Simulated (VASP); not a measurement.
# BePd (P4/mmm) in VASP: notebook

BePd is run at these levels: r2SCAN; tasks: single point.

Everything below comes from runs of VASP 6.6.1. Logs are shortened: lines on timing, memory, paths and dates and some standing lists are left out, and cuts for length are marked.

## Step 1: The cell of the first run

The structure is tetragonal, space group P4/mmm (No. 123). The conventional cell has a = 2.729 Å, b = 2.729 Å, c = 2.897 Å, α = 90.00°, β = 90.00°, γ = 90.00°. Be (site symmetry 4/mmm) has 8 Pd at 2.41 Å and 6 Be at 2.73 to 2.90 Å within 3.2 Å. Within 3.2 Å of Pd (site symmetry 4/mmm) lie 8 Be at 2.41 Å and 6 Pd at 2.73 to 2.90 Å.

## Step 2: Single point, r2SCAN (strain -0.030 along x and y, +0.030 along z)

POSCAR reads:

```
BePd
1.0
    2.7286100000      0.0000000000      0.0000000000
    0.0000000000      2.7286100000      0.0000000000
    0.0000000000      0.0000000000      2.8973900000
Be Pd
1 1
Direct
    0.0000000000      0.0000000000      0.0000000000
    0.5000000000      0.5000000000      0.5000000000
```

INCAR.step1 reads:

```
SYSTEM = BePd
ALGO     = Normal         ! electronic algorithm
EDIFF    = 1E-4           ! SCF threshold, eV
ENCUT    = 520            ! plane-wave cutoff, eV
GGA      = PE             ! functional
ISMEAR   = 0              ! smearing method
LASPH    = .True.         ! aspherical terms in the spheres
LCHARG   = .False.        ! write CHGCAR
LREAL    = .False.        ! projectors in reciprocal space
LWAVE    = .True.         ! write WAVECAR
NBANDS   = 13             ! bands
NELM     = 60             ! most SCF steps
PREC     = Accurate       ! precision mode
SIGMA    = 0.15           ! smearing width, eV
```

INCAR.step2 reads:

```
SYSTEM = BePd
ALGO     = Normal         ! electronic algorithm
EDIFF    = 1E-6           ! SCF threshold, eV
ENCUT    = 520            ! plane-wave cutoff, eV
ISIF     = 2              ! what is computed and relaxed
ISMEAR   = 0              ! smearing method
ISTART   = 1            
LASPH    = .True.         ! aspherical terms in the spheres
LCHARG   = .True.         ! write CHGCAR
LELF     = .True.         ! ELF
LMIXTAU  = .True.       
LREAL    = .False.        ! projectors in reciprocal space
LVHAR    = .True.       
LWAVE    = .False.        ! write WAVECAR
METAGGA  = R2SCAN         ! meta-GGA
NBANDS   = 13             ! bands
NELM     = 60             ! most SCF steps
PREC     = Accurate       ! precision mode
SIGMA    = 0.15           ! smearing width, eV
```

KPOINTS reads:

```
k-points
0
Gamma
  16 16 16
  0 0 0
```

Potentials or basis: VASP PAW PBE potentials, release 64 (Be, Pd).

Command:

```bash
$ cat potpaw_PBE.64/Be/POTCAR potpaw_PBE.64/Pd/POTCAR > POTCAR
$ cp INCAR.step1 INCAR
$ mpirun -np 1 vasp_std > vasp.out
$ cp INCAR.step2 INCAR
$ mpirun -np 1 vasp_std > vasp.out
```

OUTCAR:

```text
SYSTEM = BePd
   EDIFF = 1E-6
   ENCUT = 520
   ISIF = 2
   ISMEAR = 0
   ISTART = 1
   LASPH = .True.
   LREAL = .False.
   METAGGA = R2SCAN
   NELM = 60
   PREC = Accurate

 ion  position               nearest neighbor table
   1  0.000  0.000  0.000-   2 2.41   2 2.41   2 2.41   2 2.41   2 2.41   2 2.41   2 2.41   2 2.41

   2  0.500  0.500  0.500-   1 2.41   1 2.41   1 2.41   1 2.41   1 2.41   1 2.41   1 2.41   1 2.41

  LATTYP: Found a simple tetragonal cell.
 ALAT       =     2.7286100000
 C/A-ratio  =     1.0618556701

  Lattice vectors:

 A1 = (   2.7286100000,   0.0000000000,   0.0000000000)
 A2 = (   0.0000000000,   2.7286100000,   0.0000000000)
 A3 = (   0.0000000000,   0.0000000000,   2.8973900000)

Analysis of symmetry for initial positions (statically):
=====================================================================
 Subroutine PRICEL returns:
 Original cell was already a primitive cell.

 Routine SETGRP: Setting up the symmetry group for a
 simple tetragonal supercell.

 Subroutine GETGRP returns: Found 16 space group operations
 (whereof 16 operations were pure point group operations)
 out of a pool of 16 trial point group operations.

The static configuration has the point symmetry D_4h.

Analysis of symmetry for dynamics (positions and initial velocities):
=====================================================================
 Subroutine PRICEL returns:
 Original cell was already a primitive cell.

 Routine SETGRP: Setting up the symmetry group for a
 simple tetragonal supercell.

 Subroutine GETGRP returns: Found 16 space group operations
 (whereof 16 operations were pure point group operations)
 out of a pool of 16 trial point group operations.

The dynamic configuration has the point symmetry D_4h.

 Subroutine INISYM returns: Found 16 space group operations
 (whereof 16 operations are pure point group operations),
 and found     1 'primitive' translations

----------------------------------------------------------------------------------------

                                     Primitive cell

  volume of cell :      21.5720

  direct lattice vectors                    reciprocal lattice vectors
     2.728610000  0.000000000  0.000000000     0.366486966  0.000000000  0.000000000
     0.000000000  2.728610000  0.000000000     0.000000000  0.366486966  0.000000000
     0.000000000  0.000000000  2.897390000     0.000000000  0.000000000  0.345138211

  length of vectors
     2.728610000  2.728610000  2.897390000     0.366486966  0.366486966  0.345138211

  position of ions in fractional coordinates (direct lattice)
     0.000000000  0.000000000  0.000000000
     0.500000000  0.500000000  0.500000000

  ion indices of the primitive-cell ions
   primitive index   ion index
                 1           1
                 2           2

----------------------------------------------------------------------------------------

 KPOINTS: k-points

Automatic generation of k-mesh.
 Grid dimensions read from file:
 generate k-points for:   16   16   16

 Generating k-lattice:

  Cartesian coordinates                     Fractional coordinates (reciprocal lattice)
     0.022905435  0.000000000  0.000000000     0.062500000  0.000000000  0.000000000
     0.000000000  0.022905435  0.000000000     0.000000000  0.062500000  0.000000000
     0.000000000  0.000000000  0.021571138     0.000000000  0.000000000  0.062500000

  Length of vectors
     0.022905435  0.022905435  0.021571138

  Shift w.r.t. Gamma in fractional coordinates (k-lattice)
     0.000000000  0.000000000  0.000000000

 Subroutine IBZKPT returns following result:
 ===========================================

 Found    405 irreducible k-points:

 Following reciprocal coordinates:
            Coordinates               Weight
  0.000000  0.000000  0.000000      1.000000
  0.062500  0.000000  0.000000      4.000000
  0.125000  0.000000  0.000000      4.000000
  0.187500  0.000000  0.000000      4.000000
  0.250000  0.000000  0.000000      4.000000
  0.312500  0.000000  0.000000      4.000000
[... 16 lines left out ...]
  0.437500  0.125000  0.000000      8.000000
  0.500000  0.125000  0.000000      4.000000
 [... further k-points ...]
   k-points           NKPTS =    405   k-points in BZ     NKDIM =    405   number of bands    NBANDS=     13
   number of dos      NEDOS =    301   number of ions     NIONS =      2
   total plane-waves  NPLWV =   9600
   dimension x,y,z NGX =    20 NGY =   20 NGZ =   24
   dimension x,y,z NGXF=    40 NGYF=   40 NGZF=   48
   ions per type =               1   1
   NGX,Y,Z   is equivalent  to a cutoff of  12.19, 12.19, 13.77 a.u.
   NGXF,Y,Z  is equivalent  to a cutoff of  24.37, 24.37, 27.54 a.u.
 SYSTEM =  BePd
   PREC   = accura    normal or accurate (medium, high low for compatibility)
   ISTART =      1    job   : 0-new  1-cont  2-samecut
   ICHARG =      0    charge: 1-file 2-atom 10-const
   ISPIN  =      1    spin polarized calculation?
   LNONCOLLINEAR =      F non collinear calculations
   LSORBIT =      F    spin-orbit coupling
   LASPH  =      T    aspherical Exc in radial PAW
   ENCUT  =  520.0 eV  38.22 Ry    6.18 a.u.   5.07  5.07  5.39*2*pi/ulx,y,z
   NELM   =     60;   NELMIN=  2; NELMDL=  0     # of ELM steps
   EDIFF  = 0.1E-05   stopping-criterion for ELM
   LREAL  =      F    real-space projection
   EDIFFG = 0.1E-04   stopping-criterion for IOM
   NSW    =      0    number of steps for IOM
   IBRION =     -1    ionic relax: 0-MD 1-quasi-New 2-CG
   NFREE  =      0    steps in history (QN), initial steepest desc. (CG)
   ISIF   =      2    stress and relaxation
   ISYM   =      2    0-nonsym 1-usesym 2-fastsym
   POTIM  = 0.5000    time-step for ionic-motion
   TEBEG  =    0.0;   TEEND  =   0.0 temperature during run
   PSTRESS=    0.0 pullay stress
   NELECT =      12.0000    total number of electrons
   NUPDOWN=      -1.0000    fix difference up-down
   EMIN   =  10.00;   EMAX   =-10.00  energy-range for DOS
   EFERMI =   0.00;   METHOD = LEGACY
   ISMEAR =     0;   SIGMA  =   0.15  broadening in eV -4-tet -1-fermi 0-gaus
   EFERMI_NEDOS =   21; number of points for ismear=-14 and -15
   IALGO  =     38    algorithm
   IMIX   =      4    mixing-type and parameters
     AMIX     =   0.40;   BMIX     =  1.00
     AMIX_MAG =   1.60;   BMIX_MAG =  1.00
  volume/ion in A,a.u.               =      10.79        72.79
  Fermi-wavevector in a.u.,A,eV,Ry     =   1.346393  2.544314 24.664301  1.812775
  Thomas-Fermi vector in A             =   2.474229
   LORBIT       =      0    0 simple, 1 ext, 2 COOP (PROOUT), +10 PAW based schemes
   METAGGA = R2SCAN    functional components
   LHFCALC =     F    Hartree Fock is set to
   AEXX    =    0.0000 exact exchange contribution
   IVDW    =     0    specifies the selected vdW correction
   LEPSILON=     F    determine dielectric tensor
   LRPA    =     F    only Hartree local field effects (RPA)
 non-spin polarized calculation
 Gauss-broadening in eV      SIGMA  =   0.15
  energy-cutoff  :      520.00
  volume of cell :       21.57
 maximum number of plane-waves:       596
   NGX = 11   NGY = 11   NGZ = 11

 number of electron      12.0000001 magnetization

 Free energy of the ion-electron system (eV)
  ---------------------------------------------------
  ext. energy  EPLUGINS =         0.00000000
  ---------------------------------------------------
  free energy    TOTEN  =       -28.44282969 eV

  energy without entropy =      -28.43829679  energy(sigma->0) =      -28.44056324

 E-fermi :  10.2526     XC(G=0): -13.6384

 val. band max:       10.2462848760   @ k =   0.1875   0.1250   0.4375
 cond. band min:      10.2623959279   @ k =   0.4375   0.1250   0.4375
 fundamental gap:      0.0161110519
 Fermi energy:        10.2526127943

 k-point     1 :       0.0000    0.0000    0.0000
  band No.  band energies     occupation
      1      -0.1956      2.00000
      2       4.1379      2.00000
      3       4.2811      2.00000
      4       7.6942      2.00000
      5       7.6942      2.00000
      6       7.9640      2.00000
      7      14.9799      0.00000
      8      16.8998      0.00000
      9      16.8998      0.00000
     10      24.7457      0.00000
     11      25.6443      0.00000
     12      29.0759      0.00000
     13      31.2535      0.00000

 k-point     2 :       0.0625    0.0000    0.0000
  band No.  band energies     occupation
      1      -0.1104      2.00000
      2       4.1792      2.00000
      3       4.3139      2.00000
      4       7.5865      2.00000
      5       7.7012      2.00000
      6       7.8816      2.00000
      7      15.1631      0.00000
      8      16.5247      0.00000
      9      17.0515      0.00000
     10      24.6784      0.00000
     11      25.9250      0.00000
     12      29.1515      0.00000
     13      31.2569      0.00000

 k-point     3 :       0.1250    0.0000    0.0000
  band No.  band energies     occupation
      1       0.1385      2.00000
      2       4.2799      2.00000
      3       4.4267      2.00000
      4       7.3007      2.00000
      5       7.6575      2.00000
      6       7.7214      2.00000
      7      15.5937      0.00000
      8      15.6765      0.00000
      9      17.4846      0.00000
     10      24.3942      0.00000
     11      26.5273      0.00000
     12      29.4958      0.00000
     13      31.2787      0.00000
[... 305 lines left out ...]
 k-point    23 :       0.4375    0.1250    0.0000
  band No.  band energies     occupation
      1       2.9648      2.00000
      2       4.7345      2.00000
      3       5.0784      2.00000
      4       5.7982      2.00000
      5       6.8797      2.00000
      6       7.6162      2.00000
      7      10.8616      0.00000
      8      19.7742      0.00000
      9      20.4589      0.00000
     10      23.3047      0.00000
     11      24.7696      0.00000
     12      25.9269      0.00000
     13      28.3379      0.00000

 k-point    24 :       0.5000    0.1250    0.0000
  band No.  band energies     occupation
      1       3.1763      2.00000
      2       4.6143      2.00000
      3       5.1020      2.00000
      4       5.7405      2.00000
      5       6.9653      2.00000
      6       7.6265      2.00000
      7      10.6352      0.00031
      8      19.9879      0.00000
      9      20.8020      0.00000
     10      23.6778      0.00000
     11      24.0036      0.00000
     12      25.4886      0.00000
     13      28.3035      0.00000

 [... further k-points ...]
[... 5 lines left out ...]
  --------------------------------------------------------------------------------------
  -------------------------------------------------------------------------------------
  Total        1.1501330      1.1501330      0.6475106      0.0000000     -0.0000000      0.0000000
  in kB       85.4218106     85.4218106     48.0914191      0.0000000     -0.0000000      0.0000000
  external PRESSURE =      72.9783468 kB  Pullay stress =       0.0000000 kB

 VOLUME and BASIS-vectors are now :
 -----------------------------------------------------------------------------
  energy-cutoff  :      520.00
  volume of cell :       21.57
      direct lattice vectors                 reciprocal lattice vectors
     2.728610000  0.000000000  0.000000000     0.366486966  0.000000000  0.000000000
     0.000000000  2.728610000  0.000000000     0.000000000  0.366486966  0.000000000
     0.000000000  0.000000000  2.897390000     0.000000000  0.000000000  0.345138211

 POSITION                                       TOTAL-FORCE (eV/Angst)
 -----------------------------------------------------------------------------------
      0.00000      0.00000      0.00000         0.000000      0.000000      0.000000
      1.36431      1.36431      1.44870         0.000000      0.000000      0.000000
 -----------------------------------------------------------------------------------
    total drift:                               -0.000000      0.000000      0.000000

  FREE ENERGIE OF THE ION-ELECTRON SYSTEM (eV)
  ---------------------------------------------------
  free  energy   TOTEN  =       -28.4428296891 eV

  energy  without entropy=      -28.4382967941  energy(sigma->0) =      -28.44056324
```

Run time: 1.7 min. Hardware: 1 thread of Intel Xeon 6975P-C (Granite Rapids), shared host; peak memory 0.23 GiB.

What came out:

```yaml
Free_energy: -28.4428 eV
Pressure: 7.3 GPa
Band_gap_on_the_k_mesh: zero (bands 6 and 7 overlap by 6.80 eV)
```

Caveat: the cell differs from its parent crystal (strain -0.030 along x and y, +0.030 along z); the cell stands under pressure; the PAW data sets were made with another functional, which shifts forces and pressure a little.

## Step 3: Single point, r2SCAN (strain +0.000 along x and y, -0.030 along z)

POSCAR reads:

```
BePd
1.0
    2.8130000000      0.0000000000      0.0000000000
    0.0000000000      2.8130000000      0.0000000000
    0.0000000000      0.0000000000      2.7286100000
Be Pd
1 1
Direct
    0.0000000000      0.0000000000      0.0000000000
    0.5000000000      0.5000000000      0.5000000000
```

INCAR.step1 reads:

```
SYSTEM = BePd
PREC = Accurate
ENCUT = 520
ISMEAR = 0
SIGMA = 0.15
LREAL = .FALSE.
LASPH = .TRUE.
NELM = 60
NBANDS = 13
GGA = PE
ALGO = Normal
EDIFF = 1E-4
LWAVE = .TRUE.
LCHARG = .FALSE.
```

INCAR.step2 reads:

```
SYSTEM = BePd
PREC = Accurate
ENCUT = 520
EDIFF = 1E-6
ISMEAR = 0
SIGMA = 0.15
LREAL = .FALSE.
LASPH = .TRUE.
NELM = 60
ALGO = Normal
ISIF = 2
LWAVE = .FALSE.
LCHARG = .FALSE.
METAGGA = R2SCAN
LMIXTAU = .TRUE.
NBANDS = 13
ISTART = 1
```

KPOINTS reads:

```
regular mesh
0
G
  16 16 16
  0 0 0
```

Potentials or basis: VASP PAW PBE potentials, release 64 (Be, Pd).

Command:

```bash
$ cat potpaw_PBE.64/Be/POTCAR potpaw_PBE.64/Pd/POTCAR > POTCAR
$ cp INCAR.step1 INCAR
$ mpirun -np 1 vasp_std > vasp.out
$ cp INCAR.step2 INCAR
$ mpirun -np 1 vasp_std > vasp.out
```

It took 83 s on 1 thread of Intel Xeon 6975P-C (Granite Rapids), shared host; peak memory 0.24 GiB.

The run converged. Its results:

* Free energy: -28.4451 eV
* Pressure: 6.8 GPa
* Band gap on the k mesh: zero (bands 6 and 7 overlap by 6.77 eV)

Stress tensor (GPa, compression positive):
```
5.48 0.00 0.00
0.00 5.48 0.00
0.00 0.00 9.45
```

Levels at points of the mesh, in eV from the Fermi level:
```
           k point  band 4  band 5  band 6  band 7  band 8  band 9
(0.00, 0.00, 0.00)   -2.63   -2.48   -2.48    5.61    5.61    6.61
(0.50, 0.00, 0.00)   -4.30   -3.99   -2.33   -0.14   11.08   11.62
(0.50, 0.50, 0.00)   -3.48   -2.19   -2.19   -1.49    5.72    6.35
(0.00, 0.00, 0.50)   -4.35   -4.35   -2.44    0.37   11.22   11.22
(0.50, 0.00, 0.50)   -3.65   -2.07   -1.89   -1.31    6.19    6.68
(0.50, 0.50, 0.50)   -1.39   -1.19    5.29    6.01    6.01    6.08
```

Caveat: the cell differs from its parent crystal (strain +0.000 along x and y, -0.030 along z); the cell stands under pressure; the PAW data sets were made with another functional, which shifts forces and pressure a little.

(Continued in part 2 of 2.)
